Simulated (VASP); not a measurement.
# SrCuSi (P-6m2) in VASP: notebook, part 2 of 2

VASP 6.6.1. Earlier steps stand in the parts before.

## 3. Relaxation of cell and atoms, PBEsol, target pressure 25 GPa, at which the enthalpy is minimised

This run uses another cell than the first one, of 17.52 Å³/atom.

INCAR

```
SYSTEM = SrCuSi
ALGO     = Fast           ! electronic algorithm
EDIFF    = 1E-7           ! SCF threshold, eV
EDIFFG   = -0.008         ! ionic threshold
ENCUT    = 600            ! plane-wave cutoff, eV
GGA      = PS             ! functional
IBRION   = 2              ! ionic algorithm
ISIF     = 3              ! what is computed and relaxed
ISMEAR   = 0              ! smearing method
LASPH    = .TRUE.         ! aspherical terms in the spheres
LCHARG   = .FALSE.        ! write CHGCAR
LREAL    = .FALSE.        ! projectors in reciprocal space
LWAVE    = .FALSE.        ! write WAVECAR
NELM     = 80             ! most SCF steps
NSW      = 70             ! ionic steps
PREC     = Accurate       ! precision mode
PSTRESS  = 250.0        
SIGMA    = 0.1            ! smearing width, eV
```

KPOINTS

```
k-points
0
G
  12 12 10
  0 0 0
```

POSCAR

```
SrCuSi
1.0
    3.8183571098      0.0000000000      0.0000000000
   -1.9091785549      3.3067942578      0.0000000000
    0.0000000000      0.0000000000      4.1624814125
Sr Si Cu
1 1 1
Direct
    0.0000000000      0.0000000000      0.0000000000
    0.6666666667      0.3333333333      0.5000000000
    0.3333333333      0.6666666667      0.5000000000
```

Potentials or basis: VASP PAW PBE potentials, release 64 (Sr_sv, Si, Cu).

Run with:

```bash
$ cat potpaw_PBE.64/Sr_sv/POTCAR potpaw_PBE.64/Si/POTCAR potpaw_PBE.64/Cu/POTCAR > POTCAR
$ mpirun -np 1 vasp_std > vasp.out
```

OUTCAR:

```text
SYSTEM = SrCuSi
   EDIFF = 1E-7
   EDIFFG = -0.008
   ENCUT = 600
   GGA = PS
   IBRION = 2
   ISIF = 3
   ISMEAR = 0
   LASPH = .TRUE.
   LREAL = .FALSE.
   NELM = 80
   NSW = 70
   PREC = Accurate
   PSTRESS = 250.0

 ion  position               nearest neighbor table
   1  0.000  0.000  0.000-   2 3.03   3 3.03   2 3.03   3 3.03   3 3.03   3 3.03   2 3.03   2 3.03
                             2 3.03   2 3.03   3 3.03   3 3.03
   2  0.667  0.333  0.500-   3 2.20   3 2.20   3 2.20   1 3.03   1 3.03   1 3.03   1 3.03   1 3.03
                             1 3.03
   3  0.333  0.667  0.500-   2 2.20   2 2.20   2 2.20   1 3.03   1 3.03   1 3.03   1 3.03   1 3.03
                             1 3.03

  LATTYP: Found a hexagonal cell.
 ALAT       =     3.8183571098
 C/A-ratio  =     1.0901236560

  Lattice vectors:

 A1 = (   3.8183571098,   0.0000000000,   0.0000000000)
 A2 = (  -1.9091785549,   3.3067942578,   0.0000000000)
 A3 = (   0.0000000000,   0.0000000000,   4.1624814125)

Analysis of symmetry for initial positions (statically):
=====================================================================
 Subroutine PRICEL returns:
 Original cell was already a primitive cell.

 Routine SETGRP: Setting up the symmetry group for a
 hexagonal supercell.

 Subroutine GETGRP returns: Found 12 space group operations
 (whereof 12 operations were pure point group operations)
 out of a pool of 24 trial point group operations.

The static configuration has the point symmetry D_3h.

Analysis of symmetry for dynamics (positions and initial velocities):
=====================================================================
 Subroutine PRICEL returns:
 Original cell was already a primitive cell.

 Routine SETGRP: Setting up the symmetry group for a
 hexagonal supercell.

 Subroutine GETGRP returns: Found 12 space group operations
 (whereof 12 operations were pure point group operations)
 out of a pool of 24 trial point group operations.

The dynamic configuration has the point symmetry D_3h.

 Subroutine INISYM returns: Found 12 space group operations
 (whereof 12 operations are pure point group operations),
 and found     1 'primitive' translations

----------------------------------------------------------------------------------------

                                     Primitive cell

  volume of cell :      52.5577

  direct lattice vectors                    reciprocal lattice vectors
     3.818357110  0.000000000  0.000000000     0.261892738  0.151203843  0.000000000
    -1.909178555  3.306794258  0.000000000     0.000000000  0.302407686  0.000000000
     0.000000000  0.000000000  4.162481413     0.000000000  0.000000000  0.240241313

  length of vectors
     3.818357110  3.818357110  4.162481413     0.302407686  0.302407686  0.240241313

  position of ions in fractional coordinates (direct lattice)
     0.000000000  0.000000000  0.000000000
     0.666666667  0.333333333  0.500000000
     0.333333333  0.666666667  0.500000000

[... 65 lines left out ...]
   NGX,Y,Z   is equivalent  to a cutoff of  13.93, 13.93, 14.38 a.u.
   NGXF,Y,Z  is equivalent  to a cutoff of  27.86, 27.86, 28.76 a.u.
 SYSTEM =  SrCuSi
   PREC   = accura    normal or accurate (medium, high low for compatibility)
   ISTART =      0    job   : 0-new  1-cont  2-samecut
   ICHARG =      2    charge: 1-file 2-atom 10-const
   ISPIN  =      1    spin polarized calculation?
   LNONCOLLINEAR =      F non collinear calculations
   LSORBIT =      F    spin-orbit coupling
   LASPH  =      T    aspherical Exc in radial PAW
   ENCUT  =  600.0 eV  44.10 Ry    6.64 a.u.   7.63  7.63  8.31*2*pi/ulx,y,z
   NELM   =     80;   NELMIN=  2; NELMDL= -5     # of ELM steps
   EDIFF  = 0.1E-06   stopping-criterion for ELM
   LREAL  =      F    real-space projection
   EDIFFG = -.8E-02   stopping-criterion for IOM
   NSW    =     70    number of steps for IOM
   IBRION =      2    ionic relax: 0-MD 1-quasi-New 2-CG
   NFREE  =      1    steps in history (QN), initial steepest desc. (CG)
   ISIF   =      3    stress and relaxation
   ISYM   =      2    0-nonsym 1-usesym 2-fastsym
   POTIM  = 0.5000    time-step for ionic-motion
   TEBEG  =    0.0;   TEEND  =   0.0 temperature during run
   PSTRESS=  250.0 pullay stress
   NELECT =      25.0000    total number of electrons
   NUPDOWN=      -1.0000    fix difference up-down
   EMIN   =  10.00;   EMAX   =-10.00  energy-range for DOS
   EFERMI =   0.00;   METHOD = LEGACY
   ISMEAR =     0;   SIGMA  =   0.10  broadening in eV -4-tet -1-fermi 0-gaus
   EFERMI_NEDOS =   21; number of points for ismear=-14 and -15
   IALGO  =     68    algorithm
   IMIX   =      4    mixing-type and parameters
     AMIX     =   0.40;   BMIX     =  1.00
     AMIX_MAG =   1.60;   BMIX_MAG =  1.00
  volume/ion in A,a.u.               =      17.52       118.23
  Fermi-wavevector in a.u.,A,eV,Ry     =   1.277937  2.414951 22.219992  1.633123
  Thomas-Fermi vector in A             =   2.410508
   LORBIT       =      0    0 simple, 1 ext, 2 COOP (PROOUT), +10 PAW based schemes
   GGA     = PS    functional components
   LHFCALC =     F    Hartree Fock is set to
   AEXX    =    0.0000 exact exchange contribution
   IVDW    =     0    specifies the selected vdW correction
   LEPSILON=     F    determine dielectric tensor
   LRPA    =     F    only Hartree local field effects (RPA)
 conjugate gradient relaxation of ions
 non-spin polarized calculation
 RMM-DIIS sequential band-by-band and
 Gauss-broadening in eV      SIGMA  =   0.10
  energy-cutoff  :      600.00
  volume of cell :       52.56
 maximum number of plane-waves:      1781
 NGX is ok and might be reduce to    32
   NGX = 15   NGY = 15   NGZ = 17

--------------------------------------- Ionic step        1  -------------------------------------------

 number of electron      25.0000000 magnetization

 Free energy of the ion-electron system (eV)
  ---------------------------------------------------
  ext. energy  EPLUGINS =         0.00000000
  ---------------------------------------------------
  free energy    TOTEN  =       -12.14740580 eV

  energy without entropy =      -12.13859574  energy(sigma->0) =      -12.14300077

------------------------ aborting loop because EDIFF is reached ----------------------------------------

  FORCE on cell =-STRESS in cart. coord.  units (eV):
  Direction    XX          YY          ZZ          XY          YZ          ZX
  --------------------------------------------------------------------------------------
  -------------------------------------------------------------------------------------
  Total        7.7489090      7.7489090      7.0137829     -0.0000000      0.0000000     -0.0000000
  in kB      236.2191570    236.2191570    213.8094409     -0.0000000      0.0000000     -0.0000000
  external PRESSURE =     -21.2507483 kB  Pullay stress =     250.0000000 kB
[... 100 lines left out ...]
  energy  without entropy=      -11.9963607371  energy(sigma->0) =      -12.00092073

  enthalpy is  TOTEN    =        -3.9544626391 eV   P V=        8.0510180870

[... ionic steps 4 to 16 ...]

--------------------------------------- Ionic step       17  -------------------------------------------

 number of electron      25.0000001 magnetization

------------------------ aborting loop because EDIFF is reached ----------------------------------------
[... 73 lines left out ...]
--------------------------------------- Ionic step       19  -------------------------------------------

 number of electron      25.0000001 magnetization

 Free energy of the ion-electron system (eV)
  ---------------------------------------------------
  ext. energy  EPLUGINS =         0.00000000
  ---------------------------------------------------
  free energy    TOTEN  =       -11.61478932 eV

  energy without entropy =      -11.61186526  energy(sigma->0) =      -11.61332729

 E-fermi :   7.2001     XC(G=0): -11.5653

 val. band max:        7.1759516645   @ k =   0.3333   0.0833   0.5000
 cond. band min:       7.2092405795   @ k =   0.3333   0.1667   0.5000
 fundamental gap:      0.0332889150
 Fermi energy:         7.2000805943

 k-point     1 :       0.0000    0.0000    0.0000
  band No.  band energies     occupation
      1     -27.1922      2.00000
      2      -9.4495      2.00000
      3      -9.4495      2.00000
      4      -8.5465      2.00000
      5      -2.7229      2.00000
      6       2.9818      2.00000
[... 433 lines left out ...]
      3      -9.4803      2.00000
      4      -8.7771      2.00000
      5      -1.2465      2.00000
      6       2.2003      2.00000
[... 8 lines left out ...]
     15      11.1786      0.00000
     16      11.3971      0.00000

 [... further k-points ...]

------------------------ aborting loop because EDIFF is reached ----------------------------------------

  FORCE on cell =-STRESS in cart. coord.  units (eV):
  Direction    XX          YY          ZZ          XY          YZ          ZX
  --------------------------------------------------------------------------------------
  -------------------------------------------------------------------------------------
  Total        7.4102463      7.4102463      7.4073238      0.0000000      0.0000000     -0.0000000
  in kB      250.1229042    250.1229042    250.0242605      0.0000000      0.0000000     -0.0000000
  external PRESSURE =       0.0900230 kB  Pullay stress =     250.0000000 kB
[... 22 lines left out ...]
  energy  without entropy=      -11.6118652629  energy(sigma->0) =      -11.61332729

  enthalpy is  TOTEN    =        -4.2081842344 eV   P V=        7.4066050833

 reached required accuracy - stopping structural energy minimisation
```

It took 44 min on 1 thread of Intel Xeon Platinum 8259CL at 2.50GHz (Skylake/Cascade Lake), shared host; peak memory 0.34 GiB.

What came out:

* Free energy: -11.6148 eV
* Relaxed volume: 15.82 Å³/atom
* Relaxed cell: a = 4.239 Å, b = 4.239 Å, c = 3.051 Å, α = 90.00°, β = 90.00°, γ = 120.00°
* Space group after relaxing (to 0.1 Å): P-6m2 (No. 187)
* Energy change on relaxing (the run minimises the enthalpy): +177.5 meV/atom
* Ionic steps: 19
* Pressure after relaxing: 25.0 GPa
* Band gap on the k mesh: zero (an odd number of electrons rules out a gap without spin polarisation)

The path:
```tsv
step	energy change (eV)	largest force (eV/Å)	pressure (GPa)	volume (Å³)
1	0.0000	0.0000	22.87	52.56
2	0.2707	0.0000	28.01	50.81
3	0.1419	0.0000	25.61	51.60
4	0.1445	0.0000	25.46	51.53
5	0.1598	0.0000	25.09	51.28
6	0.1966	0.0000	24.60	50.53
7	0.4522	0.0000	24.63	48.02
8	0.6874	0.0000	25.48	46.63
9	0.4950	0.0000	24.73	47.71
10	0.5395	0.0000	24.88	47.42
11	0.5176	0.0000	24.73	47.56
12	0.6704	0.0000	27.68	46.63
13	0.5324	0.0000	25.09	47.47
14	0.5303	0.0000	24.94	47.48
15	0.5317	0.0000	25.06	47.47
16	0.5314	0.0000	25.05	47.47
17	0.5309	0.0000	25.04	47.48
18	0.5355	0.0000	24.99	47.45
19	0.5326	0.0000	25.01	47.47
```

Final structure:
```
Sr Si Cu
1.0
     4.23876    0.00000    0.00000
    -2.11938    3.67087    0.00000
     0.00000    0.00000    3.05057
Sr Si Cu
1 1 1
Direct
  0.00000 0.00000 0.00000
  0.66667 0.33333 0.50000
  0.33333 0.66667 0.50000
```

Caveat: the cell is relaxed towards a set pressure, so the run minimises the enthalpy, not the energy; a cell axis changed by over 15 % at a fixed basis, so the end point is rough; the PAW data sets were made with another functional, which shifts forces and pressure a little; an odd number of electrons without spin polarisation forces a metal; a magnetic or distorted state may lie lower.

## 4. Relaxation of cell and atoms, PBEsol, target pressure 90 GPa, at which the enthalpy is minimised

This run uses another cell than the first one, of 12.48 Å³/atom.

INCAR

```
PREC = Accurate
ENCUT = 600
EDIFF = 1E-7
ISMEAR = 0
SIGMA = 0.1
LREAL = F
LASPH = T
NELM = 60
ALGO = Fast
ISIF = 3
LWAVE = F
LCHARG = F
GGA = PS
IBRION = 2
NSW = 70
EDIFFG = -0.008
PSTRESS = 900.0
```

KPOINTS

```
Automatic mesh
0
Gamma
  12 12 16
```

POSCAR

```
SrCuSi
1.0
    4.0523778879      0.0000000000      0.0000000000
   -2.0261889440      3.5094621966      0.0000000000
    0.0000000000      0.0000000000      2.6324803386
Sr Si Cu
1 1 1
Direct
    0.0000000000      0.0000000000      0.0000000000
    0.6666666667      0.3333333333      0.5000000000
    0.3333333333      0.6666666667      0.5000000000
```

Potentials or basis: VASP PAW PBE potentials, release 64 (Sr_sv, Si, Cu).

Run with:

```bash
$ cat potpaw_PBE.64/Sr_sv/POTCAR potpaw_PBE.64/Si/POTCAR potpaw_PBE.64/Cu/POTCAR > POTCAR
$ mpirun -np 1 vasp_std > vasp.out
```

OUTCAR:

```text
PREC = Accurate
   ENCUT = 600
   EDIFF = 1E-7
   ISMEAR = 0
   LREAL = F
   LASPH = T
   NELM = 60
   ISIF = 3
   GGA = PS
   IBRION = 2
   NSW = 70
   EDIFFG = -0.008
   PSTRESS = 900.0

 ion  position               nearest neighbor table
   1  0.000  0.000  0.000-   2 2.68   3 2.68   2 2.68   3 2.68   3 2.68   3 2.68   2 2.68   2 2.68
                             2 2.68   2 2.68   3 2.68   3 2.68
   2  0.667  0.333  0.500-   3 2.34   3 2.34   3 2.34   1 2.68   1 2.68   1 2.68   1 2.68   1 2.68
                             1 2.68
   3  0.333  0.667  0.500-   2 2.34   2 2.34   2 2.34   1 2.68   1 2.68   1 2.68   1 2.68   1 2.68
                             1 2.68

  LATTYP: Found a hexagonal cell.
 ALAT       =     4.0523778879
 C/A-ratio  =     0.6496137358

  Lattice vectors:

 A1 = (   4.0523778879,   0.0000000000,   0.0000000000)
 A2 = (  -2.0261889440,   3.5094621966,   0.0000000000)
 A3 = (   0.0000000000,   0.0000000000,   2.6324803386)

Analysis of symmetry for initial positions (statically):
[... 182 lines left out ...]
 cond. band min:       9.8200815260   @ k =   0.4167   0.0833   0.2500
 fundamental gap:      0.0171024053
 Fermi energy:         9.8195734716

 k-point     1 :       0.0000    0.0000    0.0000
  band No.  band energies     occupation
      1     -25.1449      2.00000
      2      -7.4963      2.00000
      3      -7.4963      2.00000
      4      -4.7699      2.00000
      5      -1.2649      2.00000
      6       4.6895      2.00000
[... 719 lines left out ...]
--------------------------------------- Ionic step        8  -------------------------------------------

 number of electron      24.9999995 magnetization

 Free energy of the ion-electron system (eV)
  ---------------------------------------------------
  ext. energy  EPLUGINS =         0.00000000
  ---------------------------------------------------
  free energy    TOTEN  =        -7.85345402 eV

  energy without entropy =       -7.85088015  energy(sigma->0) =       -7.85216709

 E-fermi :  10.5719     XC(G=0): -13.0708

 val. band max:       10.5654876594   @ k =   0.4167   0.1667   0.5000
 cond. band min:      10.5781913425   @ k =   0.0000   0.0000   0.0625
 fundamental gap:      0.0127036831
 Fermi energy:        10.5719035191

 k-point     1 :       0.0000    0.0000    0.0000
  band No.  band energies     occupation
      1     -24.8445      2.00000
      2      -7.1813      2.00000
      3      -7.1813      2.00000
      4      -3.5024      2.00000
      5      -0.9712      2.00000
      6       5.0921      2.00000
[... 481 lines left out ...]
  energy  without entropy=       -7.8508801543  energy(sigma->0) =       -7.85216709

  enthalpy is  TOTEN    =        12.0988348097 eV   P V=       19.9522888275

 reached required accuracy - stopping structural energy minimisation
```

CONTCAR:

```text
SrCuSi
   1.00000000000000
     4.0392583246835612   -0.0000000000316621   -0.0000000000000000
    -2.0196291624190392    3.4981003215228967    0.0000000000000000
     0.0000000000000000   -0.0000000000000000    2.5137779176747173
  Sr              Si              Cu
     1     1     1
Direct
     0.0000000000000000    0.0000000000000000    0.0000000000000000
     0.6666666667000030    0.3333333332999970    0.5000000000000000
     0.3333333332999970    0.6666666667000030    0.5000000000000000

  0.00000000E+00  0.00000000E+00  0.00000000E+00
  0.00000000E+00  0.00000000E+00  0.00000000E+00
  0.00000000E+00  0.00000000E+00  0.00000000E+00
```

Wall time 20 min (1 thread of Intel Xeon Platinum 8259CL at 2.50GHz (Skylake/Cascade Lake), shared host); peak memory 0.33 GiB.

What came out:

| Quantity | Value |
| --- | --- |
| Free energy | -7.8535 eV |
| Relaxed volume | 11.84 Å³/atom |
| Relaxed cell | a = 4.039 Å, b = 4.039 Å, c = 2.514 Å, α = 90.00°, β = 90.00°, γ = 120.00° |
| Space group after relaxing (to 0.1 Å) | P-6m2 (No. 187) |
| Energy change on relaxing (the run minimises the enthalpy) | +315.7 meV/atom |
| Ionic steps | 8 |
| Pressure after relaxing | 90.0 GPa |
| Band gap on the k mesh | zero (an odd number of electrons rules out a gap without spin polarisation) |

Step by step:
```tsv
step	energy change (eV)	largest force (eV/Å)	pressure (GPa)	volume (Å³)
1	0.0000	0.0000	74.10	37.44
2	4.2199	0.0000	152.74	31.11
3	0.8911	0.0000	90.46	35.67
4	0.9338	0.0000	91.25	35.60
5	0.9898	0.0000	90.61	35.44
6	0.9796	0.0000	90.59	35.46
7	0.8734	0.0000	88.54	35.65
8	0.9471	0.0000	90.00	35.52
```

Final structure:
```xyz
3
Lattice="4.0393 0.0000 0.0000 -2.0196 3.4981 0.0000 0.0000 0.0000 2.5138" Properties=species:S:1:pos:R:3 pbc="T T T"
Sr    0.0000    0.0000    0.0000
Si    2.0196    1.1660    1.2569
Cu    0.0000    2.3321    1.2569
```

Levels at points of the mesh, in eV from the Fermi level:
```csv
k point,band 8,band 9,band 10,band 11,band 12,band 13,band 14,band 15,band 16
"(0.00, 0.00, 0.00)",-5.42,-3.66,-3.66,-2.77,-2.77,-0.15,1.65,6.46,6.46
"(0.50, 0.00, 0.00)",-5.02,-4.20,-3.69,-3.63,-0.59,0.57,2.02,2.51,7.04
"(0.00, 0.00, 0.50)",-5.49,-5.04,-5.04,-2.19,-0.11,-0.11,1.88,1.88,2.95
"(0.50, 0.00, 0.50)",-4.55,-4.48,-3.42,-3.05,-2.95,-0.70,-0.25,5.09,6.36
```

Caveat: the cell is relaxed towards a set pressure, so the run minimises the enthalpy, not the energy; the PAW data sets were made with another functional, which shifts forces and pressure a little; an odd number of electrons without spin polarisation forces a metal; a magnetic or distorted state may lie lower.

## 5. Overview

```tsv
task	cell	k mesh	cutoff (eV)	gap on the mesh (eV)	pressure (GPa)
single point	a = 3.922, b = 3.922, c = 4.275 Å, angles 90.0, 90.0, 120.0°, 3 atoms	12 × 12 × 10	520	none	12.2
relaxation of cell and atoms	relaxed to 25 GPa from a = 3.818, b = 3.818, c = 4.162 Å, angles 90.0, 90.0, 120.0°, 3 atoms	12 × 12 × 10	600	none	25.0
relaxation of cell and atoms	relaxed to 90 GPa from a = 4.052, b = 4.052, c = 2.632 Å, angles 90.0, 90.0, 120.0°, 3 atoms	12 × 12 × 16	600	none	90.0
```

Alike in all rows: level PBEsol; potentials or basis VASP PAW PBE potentials, release 64 (Sr_sv, Si, Cu); no spin polarisation; smearing gaussian 0.1 eV.

Caveats: the PAW data sets were made with another functional, which shifts forces and pressure a little; an odd number of electrons without spin polarisation forces a metal; a magnetic or distorted state may lie lower; the cell is relaxed towards a set pressure, so the run minimises the enthalpy, not the energy (at least some runs); the cell stands under pressure (at least some runs); a cell axis changed by over 15 % at a fixed basis, so the end point is rough (at least some runs).

Total energies depend on the potentials used, so only differences within one code and one set of settings carry meaning.

The gap in the log of VASP goes by the Fermi energy; the results here count the filled bands.